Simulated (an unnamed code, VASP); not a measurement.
# AlCo in two plane-wave programs, part 2 of 2

Aim: how closely do two programs agree when they are given the same cell, functional and k mesh? The cell is taken from a series of runs on this material, whose earlier steps may have relaxed, scaled, displaced or heated it; both programs get it as it stands.

VASP 6.6.1 and the unnamed code.

So far: Set-up; the unnamed code: zone-centre phonons, LDA.

## Step 3: VASP: zone-centre phonons, LDA

Level of this step: LDA, no spin polarisation; plane waves and PAW (Al, Co) (VASP).

The same cell, functional (in two slightly different forms), mesh and smearing now go to VASP, with its own data sets.

Lines of VASP's logs that name or quote its potential files are left out.

INCAR

```
SYSTEM = AlCo
PREC = Accurate
ENCUT = 600
EDIFF = 1E-08
NELM = 120
ISMEAR = 1
SIGMA = 0.2
LREAL = .FALSE.
ALGO = Normal
GGA = PW92
NBANDS = 12
LASPH = .TRUE.
LORBIT = 11
LWAVE = .FALSE.
LCHARG = .FALSE.
ISIF = 2
IBRION = 8
GGA_COMPAT = .FALSE.
KPAR = 2
```

POSCAR

```
AlCo
1.0
    2.7796930207     -0.0142921515      0.0000000000
   -0.0142921515      2.7796930207      0.0000000000
    0.0000000000      0.0000000000      2.8068415211
Al Co
1 1
Direct
    0.0000000000      0.0000000000      0.0000000000
    0.5000000000      0.5000000000      0.5000000000
```

KPOINTS

```
Automatic mesh
0
Gamma
16 16 16
0 0 0
```

Potentials, in the order of the species: Al and Co (LDA family, release 64).

On the command line:

```console
$ mpirun -np 2 vasp_std
```

Numbers of over 12 decimals in the logs are rounded to 6 here.

Log:

```text
[banner, memory and clock lines left out]
running    2 mpi-ranks, on    1 nodes
 distrk:  each k-point on    1 cores,    2 groups
 distr:  one band on    1 cores,    1 groups

 POSCAR found type information on POSCAR AlCo
 POSCAR found :  2 types and       2 ions
|                                                                             |
|               ----> ADVICE to this user running VASP <----                  |
|                                                                             |
|     You enforced a specific xc type in the INCAR file but a different       |
|     [... a line on the potential file left out ...]
|     I HOPE YOU KNOW WHAT YOU ARE DOING!                                     |
|                                                                             |

 LDA part: xc-table for (Slater(with rela. corr.)+PW92), standard interpolation
 POSCAR, INCAR and KPOINTS ok, starting setup
 FFT: planning ... GRIDC
 FFT: planning ... GRID_SOFT
 FFT: planning ... GRID
 WAVECAR not read
 entering main loop
       N       E                     dE             d eps       ncg     rms          rms(c)
DAV:   1     0.399422561461E+02    0.39942E+02   -0.59680E+03 15916   0.122E+03
DAV:   2    -0.135392862194E+02   -0.53482E+02   -0.49377E+02 16228   0.195E+02
DAV:   3    -0.153206656600E+02   -0.17814E+01   -0.17650E+01 19064   0.420E+01
DAV:   4    -0.153465447527E+02   -0.25879E-01   -0.25868E-01 17612   0.454E+00
DAV:   5    -0.153473345347E+02   -0.78978E-03   -0.78976E-03 19308   0.873E-01    0.128E+01
DAV:   6    -0.175167372442E+02   -0.21694E+01   -0.54712E+01 17660   0.104E+02    0.161E+01
DAV:   7    -0.137553464089E+02    0.37614E+01   -0.25788E+01 17704   0.669E+01    0.202E+00
DAV:   8    -0.137128367515E+02    0.42510E-01   -0.18529E-01 17256   0.355E+00    0.112E+00
DAV:   9    -0.136986030683E+02    0.14234E-01   -0.20243E-02 21732   0.182E+00    0.291E-01
DAV:  10    -0.136981155329E+02    0.48754E-03   -0.38228E-04 17972   0.162E-01    0.137E-01
DAV:  11    -0.136981000177E+02    0.15515E-04   -0.14420E-05 20232   0.323E-02    0.912E-03
DAV:  12    -0.136980990271E+02    0.99059E-06   -0.14520E-06 19948   0.124E-02    0.673E-03
DAV:  13    -0.136980989843E+02    0.42877E-07   -0.12687E-07 18108   0.319E-03    0.151E-03
DAV:  14    -0.136980989835E+02    0.70781E-09   -0.46158E-09 10740   0.930E-04
   1 F= -.13698099E+02 E0= -.13698613E+02  d E =0.154130E-02
 Linear response reoptimize wavefunctions to high precision
DAV:   1    -0.136980989833E+02    0.22646E-09   -0.12334E-09 12432   0.306E-04
DAV:   2    -0.136980989833E+02   -0.22283E-10   -0.15307E-10  9112   0.158E-04
 Linear response DOF=           4
 Linear response progress:
  Degree of freedom:   1/  4
       N       E                     dE             d eps       ncg     rms          rms(c)
RMM:   1    -0.603636465079E-02   -0.60364E-02    0.92195E-04 62156   0.647E-01
RMM:   2    -0.570748998134E-02    0.32887E-03   -0.58303E-05 41124   0.230E-01    0.617E-02
RMM:   3    -0.568827196546E-02    0.19218E-04   -0.11876E-04 45497   0.863E-02    0.302E-02
RMM:   4    -0.576055366641E-02   -0.72282E-04   -0.47412E-05 45351   0.515E-02    0.581E-03
RMM:   5    -0.576571563767E-02   -0.51620E-05   -0.36488E-06 46939   0.128E-02    0.216E-03
RMM:   6    -0.576661815766E-02   -0.90252E-06   -0.18111E-07 47906   0.275E-03    0.632E-04
RMM:   7    -0.576673130137E-02   -0.11314E-06   -0.14787E-08 46211   0.105E-03    0.550E-04
RMM:   8    -0.576684709194E-02   -0.11579E-06   -0.22656E-09 45335   0.488E-04    0.293E-04
RMM:   9    -0.576695636435E-02   -0.10927E-06    0.25392E-10 50353   0.177E-04    0.104E-05
RMM:  10    -0.576694204675E-02    0.14318E-07   -0.15126E-10 50019   0.529E-05    0.327E-05
RMM:  11    -0.576694272731E-02   -0.68055E-09   -0.14544E-10 49923   0.218E-05    0.356E-06
 first order change of Fermi-energy  -0.61349E-05
 force on displaced ion       1 direction 1 :  -8.363  -0.368   0.000
 Linear response progress:
  Degree of freedom:   2/  4
       N       E                     dE             d eps       ncg     rms          rms(c)
RMM:   1    -0.620303598526E-02   -0.62030E-02    0.18695E-03 34847   0.665E-01
RMM:   2    -0.588649675446E-02    0.31654E-03   -0.38119E-05 23025   0.237E-01    0.637E-02
RMM:   3    -0.586331069419E-02    0.23186E-04   -0.13227E-04 25488   0.904E-02    0.308E-02
RMM:   4    -0.593724243803E-02   -0.73932E-04   -0.50611E-05 25400   0.532E-02    0.597E-03
RMM:   5    -0.594264484097E-02   -0.54024E-05   -0.38329E-06 26190   0.134E-02    0.228E-03
RMM:   6    -0.594347601753E-02   -0.83118E-06   -0.19209E-07 24216   0.424E-03    0.129E-03
RMM:   7    -0.594359507796E-02   -0.11906E-06   -0.35476E-08 23635   0.239E-03    0.575E-04
RMM:   8    -0.594371504718E-02   -0.11997E-06   -0.68147E-09 28033   0.692E-04    0.295E-04
RMM:   9    -0.594385200711E-02   -0.13696E-06   -0.26941E-10 28560   0.192E-04    0.117E-05
RMM:  10    -0.594383666169E-02    0.15345E-07   -0.15410E-10 28240   0.477E-05    0.214E-05
RMM:  11    -0.594383863148E-02   -0.19698E-08    0.44955E-11 28126   0.169E-05    0.295E-06
 first order change of Fermi-energy  -0.11959E-04
 force on displaced ion       1 direction 3 :   0.000   0.000  -8.406
 Linear response progress:
  Degree of freedom:   3/  4
       N       E                     dE             d eps       ncg     rms          rms(c)
RMM:   1    -0.169447995301E+00   -0.16945E+00   -0.10452E-01 41764   0.262E+00
RMM:   2    -0.169223649651E+00    0.22435E-03   -0.28670E-03 42249   0.562E-01    0.165E-01
RMM:   3    -0.169160656570E+00    0.62993E-04   -0.20063E-04 44503   0.117E-01    0.984E-02
RMM:   4    -0.169515220865E+00   -0.35456E-03   -0.19800E-04 47432   0.105E-01    0.692E-03
RMM:   5    -0.169489571308E+00    0.25650E-04   -0.53976E-06 48877   0.234E-02    0.487E-03
RMM:   6    -0.169480561337E+00    0.90100E-05   -0.37031E-07 44119   0.722E-03    0.366E-03
RMM:   7    -0.169459096173E+00    0.21465E-04   -0.95814E-08 42313   0.403E-03    0.232E-04
RMM:   8    -0.169456695558E+00    0.24006E-05   -0.21656E-08 51470   0.111E-03    0.699E-05
RMM:   9    -0.169456584728E+00    0.11083E-06   -0.18861E-09 51731   0.289E-04    0.304E-05
RMM:  10    -0.169456599677E+00   -0.14949E-07   -0.10028E-09 53364   0.893E-05    0.128E-05
RMM:  11    -0.169456637341E+00   -0.37664E-07   -0.84574E-10 51558   0.426E-05    0.188E-06
RMM:  12    -0.169456625971E+00    0.11370E-07   -0.94232E-10 53741   0.266E-05    0.919E-07
RMM:  13    -0.169456625404E+00    0.56766E-09   -0.93464E-10 44560   0.212E-05    0.540E-07
 first order change of Fermi-energy   0.10123E-02
 force on displaced ion       2 direction 1 :  -8.368  -0.366   0.000
 Linear response progress:
  Degree of freedom:   4/  4
       N       E                     dE             d eps       ncg     rms          rms(c)
RMM:   1    -0.169890682947E+00   -0.16989E+00   -0.10537E-01 23462   0.262E+00
RMM:   2    -0.169558162611E+00    0.33252E-03   -0.28645E-03 23617   0.563E-01    0.164E-01
RMM:   3    -0.169511613205E+00    0.46549E-04   -0.20194E-04 24914   0.117E-01    0.980E-02
RMM:   4    -0.169881033255E+00   -0.36942E-03   -0.18789E-04 26542   0.102E-01    0.756E-03
RMM:   5    -0.169859018921E+00    0.22014E-04   -0.59047E-06 27040   0.257E-02    0.643E-03
RMM:   6    -0.169851196166E+00    0.78228E-05   -0.71649E-07 23753   0.106E-02    0.367E-03
RMM:   7    -0.169827787645E+00    0.23409E-04   -0.16125E-07 27481   0.344E-03    0.324E-04
RMM:   8    -0.169825618962E+00    0.21687E-05   -0.69617E-09 28646   0.836E-04    0.103E-04
RMM:   9    -0.169825228757E+00    0.39020E-06   -0.34975E-09 29005   0.239E-04    0.316E-05
RMM:  10    -0.169825179574E+00    0.49183E-07   -0.11979E-09 28075   0.871E-05    0.160E-05
RMM:  11    -0.169825193807E+00   -0.14232E-07   -0.13056E-09 26426   0.518E-05    0.138E-06
RMM:  12    -0.169825198372E+00   -0.45648E-08   -0.12573E-09 29807   0.296E-05    0.104E-06
 first order change of Fermi-energy   0.32926E-02
 force on displaced ion       2 direction 3 :  -0.000   0.000  -8.405
 Linear response finished
```

From OUTCAR (step 3):

```text
ion  position               nearest neighbor table
   1  0.000  0.000  0.000-   2 2.41   2 2.41   2 2.41   2 2.41   2 2.42   2 2.42   2 2.42   2 2.42

  LATTYP: Found a base centered orthorhombic cell.
 ALAT       =     3.9108674146
 B/A-ratio  =     1.0103364049
 C/A-ratio  =     0.7177030627

 Subroutine GETGRP returns: Found  8 space group operations
 (whereof  8 operations were pure point group operations)

The static configuration has the point symmetry D_2h.

 Found    657 irreducible k-points:

   k-points           NKPTS =    657   k-points in BZ     NKDIM =    657   number of bands    NBANDS=     12

   dimension x,y,z NGX =    24 NGY =   24 NGZ =   24
   dimension x,y,z NGXF=    48 NGYF=   48 NGZF=   48

   ENCUT  =  600.0 eV  44.10 Ry    6.64 a.u.   5.55  5.55  5.61*2*pi/ulx,y,z

   NELECT =      12.0000    total number of electrons

 k-points in reciprocal lattice and weights: Automatic mesh
   0.00000000  0.00000000  0.00000000       0.000
   0.06250000  0.00000000  0.00000000       0.001
   0.12500000  0.00000000  0.00000000       0.001
   0.18750000 -0.00000000  0.00000000       0.001
   0.25000000  0.00000000  0.00000000       0.001
   0.31250000  0.00000000  0.00000000       0.001
   0.37500000 -0.00000000  0.00000000       0.001
   0.43750000  0.00000000  0.00000000       0.001
   0.50000000  0.00000000  0.00000000       0.000
[...]
-0.43750000  0.43750000  0.50000000       0.000
   0.50000000  0.50000000  0.50000000       0.000

 average (electrostatic) potential at core
       1 -66.5618       2 -76.9017

  Total        0.2424420      0.2424420      0.0249564      0.2199413      0.0000000      0.0000000
  in kB       17.9109358     17.9109358      1.8437087     16.2486481      0.0000000      0.0000000
  external PRESSURE =      12.5551934 kB  Pullay stress =       0.0000000 kB

  energy-cutoff  :      600.00
  volume of cell :       21.69
      direct lattice vectors                 reciprocal lattice vectors
     2.779693021 -0.014292151  0.000000000     0.359761466  0.001849760  0.000000000
    -0.014292151  2.779693021  0.000000000     0.001849760  0.359761466  0.000000000
     0.000000000  0.000000000  2.806841521     0.000000000  0.000000000  0.356272341

 POSITION                                       TOTAL-FORCE (eV/Angst)
 -----------------------------------------------------------------------------------
      0.00000      0.00000      0.00000        -0.000000      0.000000      0.000000
      1.38270      1.38270      1.40342         0.000000      0.000000      0.000000
 -----------------------------------------------------------------------------------
    total drift:                                0.000000     -0.000000     -0.000000

 Eigenvectors and eigenvalues of the dynamical matrix
 ----------------------------------------------------

   1 f  =   10.737907 THz    67.468258 2PiTHz  358.178017 cm-1    44.408394 meV
             X         Y         Z           dx          dy          dz
      0.000000  0.000000  0.000000     0.585613    0.585613    0.000000
      1.382700  1.382700  1.403421    -0.396305   -0.396305   -0.000000

   2 f  =   10.535620 THz    66.197256 2PiTHz  351.430470 cm-1    43.571805 meV
             X         Y         Z           dx          dy          dz
      0.000000  0.000000  0.000000    -0.000000   -0.000000    0.828227
      1.382700  1.382700  1.403421     0.000000    0.000000   -0.560393

   3 f  =   10.276204 THz    64.567292 2PiTHz  342.777259 cm-1    42.498945 meV
             X         Y         Z           dx          dy          dz
      0.000000  0.000000  0.000000     0.585553   -0.585553   -0.000000
      1.382700  1.382700  1.403421    -0.396393    0.396393    0.000000

   4 f/i=    0.000068 THz     0.000430 2PiTHz    0.002285 cm-1     0.000283 meV
             X         Y         Z           dx          dy          dz
      0.000000  0.000000  0.000000     0.000000    0.000000    0.560393
      1.382700  1.382700  1.403421     0.000000    0.000000    0.828227

   5 f/i=    0.000786 THz     0.004936 2PiTHz    0.026202 cm-1     0.003249 meV
             X         Y         Z           dx          dy          dz
      0.000000  0.000000  0.000000    -0.396304   -0.396305    0.000000
      1.382700  1.382700  1.403421    -0.585613   -0.585613    0.000000

   6 f/i=    0.002305 THz     0.014485 2PiTHz    0.076900 cm-1     0.009534 meV
             X         Y         Z           dx          dy          dz
      0.000000  0.000000  0.000000    -0.396393    0.396393   -0.000000
      1.382700  1.382700  1.403421    -0.585553    0.585553   -0.000000

 ELASTIC MODULI CONTR FROM IONIC RELAXATION (kBar)
 Direction    XX          YY          ZZ          XY          YZ          ZX
 --------------------------------------------------------------------------------
 XX           0.0000      0.0000      0.0000      0.0000      0.0000      0.0000
 YY           0.0000      0.0000      0.0000      0.0000      0.0000      0.0000
 ZZ           0.0000      0.0000      0.0000      0.0000      0.0000      0.0000
 XY           0.0000      0.0000      0.0000      0.0000      0.0000      0.0000
 YZ           0.0000      0.0000      0.0000      0.0000      0.0000      0.0000
 ZX           0.0000      0.0000      0.0000      0.0000      0.0000      0.0000
 --------------------------------------------------------------------------------
```

This run has no spin polarisation, so a moment on Co, if there is one, isn't seen. Energies printed during the response cycles are not total energies of the cell.

## Step 4: Differences

Known differences besides the potentials themselves: the data sets hold 20 valence electrons in the unnamed code (on its PAW soft_1 files) and 12 in VASP; the cutoff is 420 eV in the unnamed code and 600 eV in VASP; VASP's log shows a relativistic correction to its local exchange, the unnamed code's none. Total energies have different zeros and are not compared.

Both answers:

| quantity | unnamed code | VASP | difference |
| --- | --- | --- | --- |
| optical mode 1 (cm⁻¹) | 341.0 | 342.8 | -0.53 % |
| optical mode 2 (cm⁻¹) | 349.5 | 351.4 | -0.54 % |
| optical mode 3 (cm⁻¹) | 356.3 | 358.2 | -0.52 % |

Modes are paired by rising frequency, not by their patterns, so a pair may set unlike modes beside each other; they are those without the splitting of longitudinal modes.

## Step 5: Results

```
r.m.s. difference of the optical zone-centre modes, each program's sorted by frequency (zone-centre phonons, LDA) : 1.9 cm⁻¹
difference in optical mode 2 (zone-centre phonons, LDA)                                                           : -0.5 %
```

The r.m.s. difference of the optical zone-centre modes, each program's sorted by frequency is 1.9 cm⁻¹ (zone-centre phonons, LDA). The data sets hold unlike numbers of valence electrons (20 in the unnamed code and 12 in VASP), so part of the differences may come from the potentials. Among the rows given in per cent, the largest difference of the zone-centre phonons, LDA pair is in optical mode 2, -0.5 %. How closely two codes agree says nothing of how well the functional describes the real material.

[Lines on the potential files, build, host, timing and source positions are cut from VASP's logs without a mark.]

[Logs are printed without paths, hosts, clocks, repeated set-up lines and the standing remarks that a program may print on its own settings, such as how far it seeks lower states.]

[Hosts, paths, dates, database ids (printed as entryN), source tags and the programs' standing remarks are cut or masked in the printed files.]

[VASP runs that did not converge can be left out without a line of their own.]
